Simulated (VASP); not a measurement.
**A single sheet of Bi2Te2S: relaxation and electronic structure**

Wanted: how a single sheet of Bi2Te2S relaxes, and what it costs to take an electron out.

Main program and level: VASP 6.6.1; PBEsol; plane waves and PAW (S, Bi, Te).

## 1. Set-up

The cell holds 5 atoms: 1 S, 2 Bi and 2 Te. Cell: a = 4.317 Å, b = 4.317 Å, c = 22.320 Å, α = 90.0°, β = 90.0°, γ = 120.0°. It derives from Bi2Te2S. 1 sheet cut from a layered arrangement of the crystal. Vacuum lies along c.

As a file:

```xyz
5
Lattice="4.3168 0.0000 0.0000 -2.1584 3.7385 0.0000 0.0000 0.0000 22.3205" Properties=species:S:1:pos:R:3
S     0.0000    2.4923   14.8205
Bi    0.0000    0.0000   13.5151
Bi    0.0000    2.4923    9.2721
Te    2.1584    1.2462   11.4517
Te    0.0000    0.0000    7.5000
```

## 2. Relaxing the slab

All atoms relax at the fixed cell.

Contents of INCAR:

```
SYSTEM = Bi2Te2S
PREC = Normal
ENCUT = 300
EDIFF = 1E-05
NELM = 120
ISMEAR = 0
SIGMA = 0.05
LREAL = .FALSE.
ALGO = Fast
GGA = PS
NBANDS = 20
LORBIT = 11
LWAVE = .FALSE.
LCHARG = .FALSE.
KPAR = 2
IBRION = 2
NSW = 40
ISIF = 2
EDIFFG = -0.03
POTIM = 0.4
MAXMIX = 40
IDIPOL = 3
LDIPOL = .TRUE.
DIPOL = 0.5 0.5 0.507
```

Contents of POSCAR:

```
Bi2Te2S
1.0
    4.3168102430      0.0000000000      0.0000000000
   -2.1584051210      3.7384673340      0.0000000000
    0.0000000000      0.0000000000     22.3204654327
S Bi Te
1 2 2
Direct
    0.3333333330      0.6666666670      0.6639855010
    0.0000000000      0.0000000000      0.6055046270
    0.3333333330      0.6666666670      0.4154087850
    0.6666666670      0.3333333330      0.5130578740
    0.0000000000      0.0000000000      0.3360144990
```

Contents of KPOINTS:

```
Automatic mesh
0
Gamma
9 9 1
0 0 0
```

The projector-augmented-wave data sets are S, Bi and Te (PBE family, release 64).

Launch:

```
> mpirun -np 2 vasp_std
```

What it wrote:

```text
[banner, memory and clock lines left out]
running    2 mpi-ranks, on    1 nodes
 distrk:  each k-point on    1 cores,    2 groups
 distr:  one band on    1 cores,    1 groups

 POSCAR found type information on POSCAR S BiTe
 POSCAR found :  3 types and       5 ions
|                                                                             |
|               ----> ADVICE to this user running VASP <----                  |
|                                                                             |
|     You enforced a specific xc type in the INCAR file but a different       |
|     [... a line on the potential file left out ...]
|     I HOPE YOU KNOW WHAT YOU ARE DOING!                                     |
|                                                                             |

 LDA part: xc-table for (Slater+PW92), standard interpolation
 POSCAR, INCAR and KPOINTS ok, starting setup
 FFT: planning ... GRIDC
 FFT: planning ... GRID_SOFT
 FFT: planning ... GRID
 WAVECAR not read
 entering main loop
       N       E                     dE             d eps       ncg     rms          rms(c)
DAV:   1     0.147699311882E+03    0.14770E+03   -0.67600E+03   480   0.659E+02
DAV:   2    -0.328803458424E+01   -0.15099E+03   -0.14838E+03   744   0.149E+02
DAV:   3    -0.208958942955E+02   -0.17608E+02   -0.17418E+02   576   0.575E+01
DAV:   4    -0.217894851552E+02   -0.89359E+00   -0.89102E+00   732   0.146E+01
DAV:   5    -0.218009506817E+02   -0.11466E-01   -0.11462E-01   704   0.189E+00    0.765E+00
RMM:   6    -0.211013024784E+02    0.69965E+00   -0.13900E+00   480   0.406E+00    0.496E+00
RMM:   7    -0.212420720598E+02   -0.14077E+00   -0.36612E-01   480   0.224E+00    0.328E+00
RMM:   8    -0.210672834645E+02    0.17479E+00   -0.21905E-01   481   0.163E+00    0.119E+00
RMM:   9    -0.209937834253E+02    0.73500E-01   -0.30927E-02   487   0.826E-01    0.355E-01
RMM:  10    -0.209944951181E+02   -0.71169E-03   -0.75260E-03   577   0.392E-01    0.276E-01
RMM:  11    -0.209946152738E+02   -0.12016E-03   -0.70383E-04   503   0.137E-01    0.100E-01
RMM:  12    -0.209946865074E+02   -0.71234E-04   -0.24746E-04   491   0.785E-02    0.174E-02
RMM:  13    -0.209947254851E+02   -0.38978E-04   -0.74105E-05   424   0.396E-02    0.163E-02
RMM:  14    -0.209947789124E+02   -0.53427E-04   -0.16993E-05   330   0.210E-02    0.843E-03
RMM:  15    -0.209948368216E+02   -0.57909E-04   -0.16939E-05   336   0.168E-02    0.521E-03
RMM:  16    -0.209948947493E+02   -0.57928E-04   -0.16809E-05   336   0.141E-02    0.346E-03
RMM:  17    -0.209949319726E+02   -0.37223E-04   -0.93520E-06   313   0.988E-03    0.216E-03
RMM:  18    -0.209949483741E+02   -0.16401E-04   -0.22930E-06   226   0.576E-03    0.103E-03
RMM:  19    -0.209949553887E+02   -0.70146E-05   -0.73474E-07   183   0.454E-03
   1 F= -.20994955E+02 E0= -.20994955E+02  d E =-.209950E+02
 curvature:   0.00 expect dE= 0.000E+00 dE for cont linesearch  0.000E+00
 trial: gam= 0.00000 g(F)=  0.177E-01 g(S)=  0.000E+00 ort = 0.000E+00 (trialstep = 0.100E+01)
 search vector abs. value=  0.177E-01
 bond charge predicted
       N       E                     dE             d eps       ncg     rms          rms(c)
DAV:   1    -0.210083280282E+02   -0.13380E-01   -0.42259E-01   540   0.304E+00    0.310E-01
RMM:   2    -0.210094914188E+02   -0.11634E-02   -0.25871E-02   480   0.870E-01    0.106E-01
RMM:   3    -0.210095865919E+02   -0.95173E-04   -0.33957E-03   483   0.384E-01    0.625E-02
RMM:   4    -0.210097568513E+02   -0.17026E-03   -0.88087E-04   513   0.192E-01    0.475E-02
RMM:   5    -0.210097178217E+02    0.39030E-04   -0.19105E-04   503   0.844E-02    0.235E-02
RMM:   6    -0.210097544197E+02   -0.36598E-04   -0.79285E-05   411   0.451E-02    0.755E-03
RMM:   7    -0.210097599997E+02   -0.55800E-05   -0.21424E-05   337   0.234E-02
   2 F= -.21009760E+02 E0= -.21009760E+02  d E =-.148046E-01
[... from here on, the cycles between the ionic steps are left out ...]
   3 F= -.21022262E+02 E0= -.21022262E+02  d E =-.273068E-01
   4 F= -.21027253E+02 E0= -.21027253E+02  d E =-.499110E-02
   5 F= -.21037966E+02 E0= -.21037966E+02  d E =-.157039E-01
   6 F= -.21039901E+02 E0= -.21039901E+02  d E =-.176388E-01
   7 F= -.21042445E+02 E0= -.21042445E+02  d E =-.201826E-01
   8 F= -.21044407E+02 E0= -.21044407E+02  d E =-.196235E-02
   9 F= -.21044407E+02 E0= -.21044407E+02  d E =-.196224E-02
  10 F= -.21044414E+02 E0= -.21044414E+02  d E =-.196904E-02
  11 F= -.21044416E+02 E0= -.21044416E+02  d E =-.197070E-02
 curvature:  -1.82 expect dE=-0.430E-03 dE for cont linesearch -0.677E-05
 ZBRENT: accuracy reached
 trial: gam= 0.25298 g(F)=  0.236E-03 g(S)=  0.000E+00 ort =-0.784E-04 (trialstep = 0.325E+01)
 search vector abs. value=  0.303E-03
 bond charge predicted
       N       E                     dE             d eps       ncg     rms          rms(c)
DAV:   1    -0.210444195654E+02   -0.54237E-05   -0.90364E-02   492   0.137E+00    0.135E-01
RMM:   2    -0.210445986249E+02   -0.17906E-03   -0.56433E-03   480   0.384E-01    0.157E-01
RMM:   3    -0.210448673119E+02   -0.26869E-03   -0.18269E-03   551   0.209E-01    0.130E-01
RMM:   4    -0.210447243753E+02    0.14294E-03   -0.23276E-04   479   0.770E-02    0.143E-01
RMM:   5    -0.210446910145E+02    0.33361E-04   -0.51169E-04   509   0.853E-02    0.367E-02
RMM:   6    -0.210447211559E+02   -0.30141E-04   -0.54786E-05   413   0.441E-02    0.212E-02
RMM:   7    -0.210447255091E+02   -0.43533E-05   -0.14244E-05   317   0.209E-02
  12 F= -.21044726E+02 E0= -.21044726E+02  d E =-.309977E-03
 trial-energy change:   -0.000310  1 .order   -0.000304   -0.000704    0.000096
 step:   2.8599(harm=  2.8599)  dis= 0.00653  next Energy=   -21.044725 (dE=-0.310E-03)
 reached required accuracy - stopping structural energy minimisation
```

It took 37 s on 2 MPI ranks of Intel Xeon 6975P-C (Granite Rapids), shared host; peak memory 0.39 GiB; 70 s of CPU time.

Lines that name or quote the potential files are left out of all logs, and their timing lines are given in words.

Parts of OUTCAR (step 2):

```text
ion  position               nearest neighbor table
   1  0.333  0.667  0.664-   2 2.81   2 2.81   2 2.81
   2  0.000  0.000  0.606-   1 2.81   1 2.81   1 2.81   4 3.24   4 3.24   4 3.24
   3  0.333  0.667  0.415-   5 3.06   5 3.06   5 3.06   4 3.31   4 3.31   4 3.31
   4  0.667  0.333  0.513-   2 3.24   2 3.24   2 3.24   3 3.31   3 3.31   3 3.31
   5  0.000  0.000  0.336-   3 3.06   3 3.06   3 3.06

  LATTYP: Found a hexagonal cell.
 ALAT       =     4.3168102430
 C/A-ratio  =     5.1705922142

 Subroutine GETGRP returns: Found  6 space group operations
 (whereof  6 operations were pure point group operations)

The static configuration has the point symmetry C_3v.

 Found     12 irreducible k-points:

   k-points           NKPTS =     12   k-points in BZ     NKDIM =     12   number of bands    NBANDS=     20

   dimension x,y,z NGX =    18 NGY =   18 NGZ =   96
   dimension x,y,z NGXF=    36 NGYF=   36 NGZF=  192

   ENCUT  =  300.0 eV  22.05 Ry    4.70 a.u.   6.10  6.10 31.52*2*pi/ulx,y,z

   NELECT =      28.0000    total number of electrons

 k-points in reciprocal lattice and weights: Automatic mesh
   0.00000000  0.00000000  0.00000000       0.012
   0.11111111 -0.00000000  0.00000000       0.074
   0.22222222 -0.00000000  0.00000000       0.074
   0.33333333  0.00000000  0.00000000       0.074
   0.44444444 -0.00000000  0.00000000       0.074
   0.11111111  0.11111111  0.00000000       0.074
   0.22222222  0.11111111  0.00000000       0.148
   0.33333333  0.11111111  0.00000000       0.148
   0.44444444  0.11111111  0.00000000       0.074
   0.22222222  0.22222222  0.00000000       0.074
   0.33333333  0.22222222  0.00000000       0.148
   0.33333333  0.33333333  0.00000000       0.025

 dipolmoment           0.000000      0.000000      0.067890 electrons x Angstroem

 average (electrostatic) potential at core
       1 -91.8419       2 -67.9930       3 -67.8797       4 -94.5338       5 -94.6434

 E-fermi :  -1.0201

 k-point     1 :       0.0000    0.0000    0.0000
  band No.  band energies     occupation
    ...
     10      -2.1647      2.00000
     11      -2.1214      2.00000
     12      -1.7577      2.00000
     13      -1.5607      2.00000
     14      -1.5607      2.00000
     15      -0.2423      0.00000
     16       0.4747      0.00000
     17       0.4747      0.00000
     18       1.2131      0.00000
     19       1.5095      0.00000
    ...

 k-point     2 :       0.1111   -0.0000    0.0000
  band No.  band energies     occupation
    ...
     10      -2.4090      2.00000
     11      -2.1534      2.00000
     12      -1.8782      2.00000
     13      -1.5263      2.00000
     14      -1.2805      2.00000
     15      -0.0931      0.00000
     16       0.6713      0.00000
     17       0.7411      0.00000
     18       1.2144      0.00000
     19       1.7185      0.00000
    ...

 k-point     3 :       0.2222   -0.0000    0.0000
  band No.  band energies     occupation
    ...
     10      -2.8408      2.00000
     11      -2.2315      2.00000
     12      -2.0368      2.00000
     13      -1.5832      2.00000
     14      -1.4454      2.00000
     15       0.1858      0.00000
     16       0.9655      0.00000
     17       1.0269      0.00000
     18       1.9105      0.00000
     19       2.2206      0.00000
    ...

  Total       -1.4744333     -1.4744333     -0.0378870     -0.0000000     -0.0000000      0.0000000
  in kB       -6.5580681     -6.5580681     -0.1685160     -0.0000000     -0.0000000      0.0000000
  external PRESSURE =      -4.4282174 kB  Pullay stress =       0.0000000 kB

  energy-cutoff  :      300.00
  volume of cell :      360.21
      direct lattice vectors                 reciprocal lattice vectors
     4.316810243  0.000000000  0.000000000     0.231652527  0.133744649  0.000000000
    -2.158405121  3.738467334  0.000000000     0.000000000  0.267489297  0.000000000
     0.000000000  0.000000000 22.320465433     0.000000000  0.000000000  0.044801933

 POSITION                                       TOTAL-FORCE (eV/Angst)
 -----------------------------------------------------------------------------------
     -0.00000      2.49231     14.69041        -0.000000     -0.000000     -0.002986
     -2.15841      3.73847     13.47690         0.000000     -0.000000      0.005826
     -0.00000      2.49231      9.36202         0.000000     -0.000000      0.010185
      2.15841      1.24616     11.41479         0.000000     -0.000000     -0.010934
      0.00000      0.00000      7.61530         0.000000      0.000000     -0.002091
 -----------------------------------------------------------------------------------
    total drift:                                0.000005      0.000007     -0.003776

  FREE ENERGIE OF THE ION-ELECTRON SYSTEM (eV)
  ---------------------------------------------------
  free  energy   TOTEN  =       -21.0447255091 eV

  energy  without entropy=      -21.0447255091  energy(sigma->0) =      -21.04472551

 reached required accuracy - stopping structural energy minimisation

 vacuum level on the upper side and lower side of the slab         4.719         3.977

 total charge
# of ion       s       p       d       tot
------------------------------------------
    1        1.359   2.276   0.000   3.635
    2        1.814   1.494   0.152   3.459
    3        1.804   1.616   0.137   3.557
    4        1.380   1.984   0.022   3.386
    5        1.397   1.936   0.019   3.352
--------------------------------------------------
tot          7.753   9.305   0.330  17.389

[... 3 further parts left out ...]
```

CONTCAR:

```
Bi2Te2S
   1.00000000000000
     4.3168102429999999    0.0000000000000000    0.0000000000000000
    -2.1584051209999999    3.7384673340000001    0.0000000000000000
     0.0000000000000000    0.0000000000000000   22.3204654327000007
  S               Bi              Te
     1     2     2
Direct
     0.3333333329999988    0.6666666670000012    0.6581588216111708
     0.0000000000000000    1.0000000000000000    0.6037913133753043
     0.3333333329999988    0.6666666670000012    0.4194365359821906
     0.6666666670000012    0.3333333329999988    0.5114045268119582
     0.0000000000000000    0.0000000000000000    0.3411800882193725
```

The gap is read on the k-mesh alone, so it is an upper bound where the band edges lie off the mesh. The PAW data sets were made with PBE, which is usual practice but a small mismatch for other functionals. The data set Bi keeps the semicore shell frozen, which is cheaper and a little less accurate. The run keeps the 6 symmetry operations of its start, so it cannot find a distortion of lower symmetry.

The steps of the relaxation:

| step | energy less that of the first step (eV) | largest force (eV/Å) |
| --- | --- | --- |
| 1 | 0.0000 | 0.4065 |
| 2 | -0.0148 | 0.2918 |
| 3 | -0.0273 | 0.2246 |
| 4 | -0.0323 | 0.1969 |
| 5 | -0.0430 | 0.1085 |
| 6 | -0.0449 | 0.1869 |
| 7 | -0.0475 | 0.0900 |
| 8 | -0.0495 | 0.0469 |
| 9 | -0.0495 | 0.0611 |
| 10 | -0.0495 | 0.0465 |
| 11 | -0.0495 | 0.0556 |
| 12 | -0.0498 | 0.0109 |

The atoms that moved most (Å):

| atom | dx | dy | dz | length |
| --- | --- | --- | --- | --- |
| S1 | 0.000 | 0.000 | -0.130 | 0.130 |
| Te5 | 0.000 | 0.000 | 0.115 | 0.115 |
| Bi3 | 0.000 | 0.000 | 0.090 | 0.090 |
| Bi2 | 0.000 | 0.000 | -0.038 | 0.038 |
| Te4 | 0.000 | 0.000 | -0.037 | 0.037 |

The relaxed structure:

```cif
data_structure
_symmetry_space_group_name_H-M 'P 1'
_symmetry_Int_Tables_number 1
_cell_length_a 4.3168
_cell_length_b 4.3168
_cell_length_c 22.3205
_cell_angle_alpha 90.000
_cell_angle_beta 90.000
_cell_angle_gamma 120.000
_cell_volume 360.21
loop_
_atom_site_label
_atom_site_type_symbol
_atom_site_fract_x
_atom_site_fract_y
_atom_site_fract_z
_atom_site_occupancy
S1 S 0.33333 0.66667 0.65816 1
Bi2 Bi 0.00000 0.00000 0.60379 1
Bi3 Bi 0.33333 0.66667 0.41944 1
Te4 Te 0.66667 0.33333 0.51140 1
Te5 Te 0.00000 0.00000 0.34118 1
```

Numbers from this step:

- electronic cycles: 89
- electrons: 28
- free energy (TOTEN): -21.04 eV
- Fermi energy: -1.020 eV
- labelled metallic, from the levels on this mesh: no
- dipole moment: 0, 0, 0.06789 e·Å
- gap on the k-mesh: 1.025 eV
- least direct gap on the k-mesh: 1.187 eV

The run ended after 12 ionic steps, 0.050 eV below its first step, once the forces on the free atoms met EDIFFG = -0.03.

Only the dipole across the slab is computed (IDIPOL = 3); zeros along the plane are no results.

VASP counts the dipole in electrons times Å, so a positive number points the physical dipole along −c.

(Continued in part 2 of 2.)

[Lines on the potential files, build, host, timing and source positions are cut from VASP's logs without a mark.]

[Logs are printed without paths, hosts, clocks, repeated set-up lines and the standing remarks that a program may print on its own settings, such as how far it seeks lower states.]

[Hosts, paths, dates, database ids (printed as entryN), source tags and the programs' standing remarks are cut or masked in the printed files.]

[In band tables of VASP the shares of atoms and orbitals are scaled to a sum of 1 inside the atoms' spheres.]

[Runs that stopped without an error message from VASP are left out.]
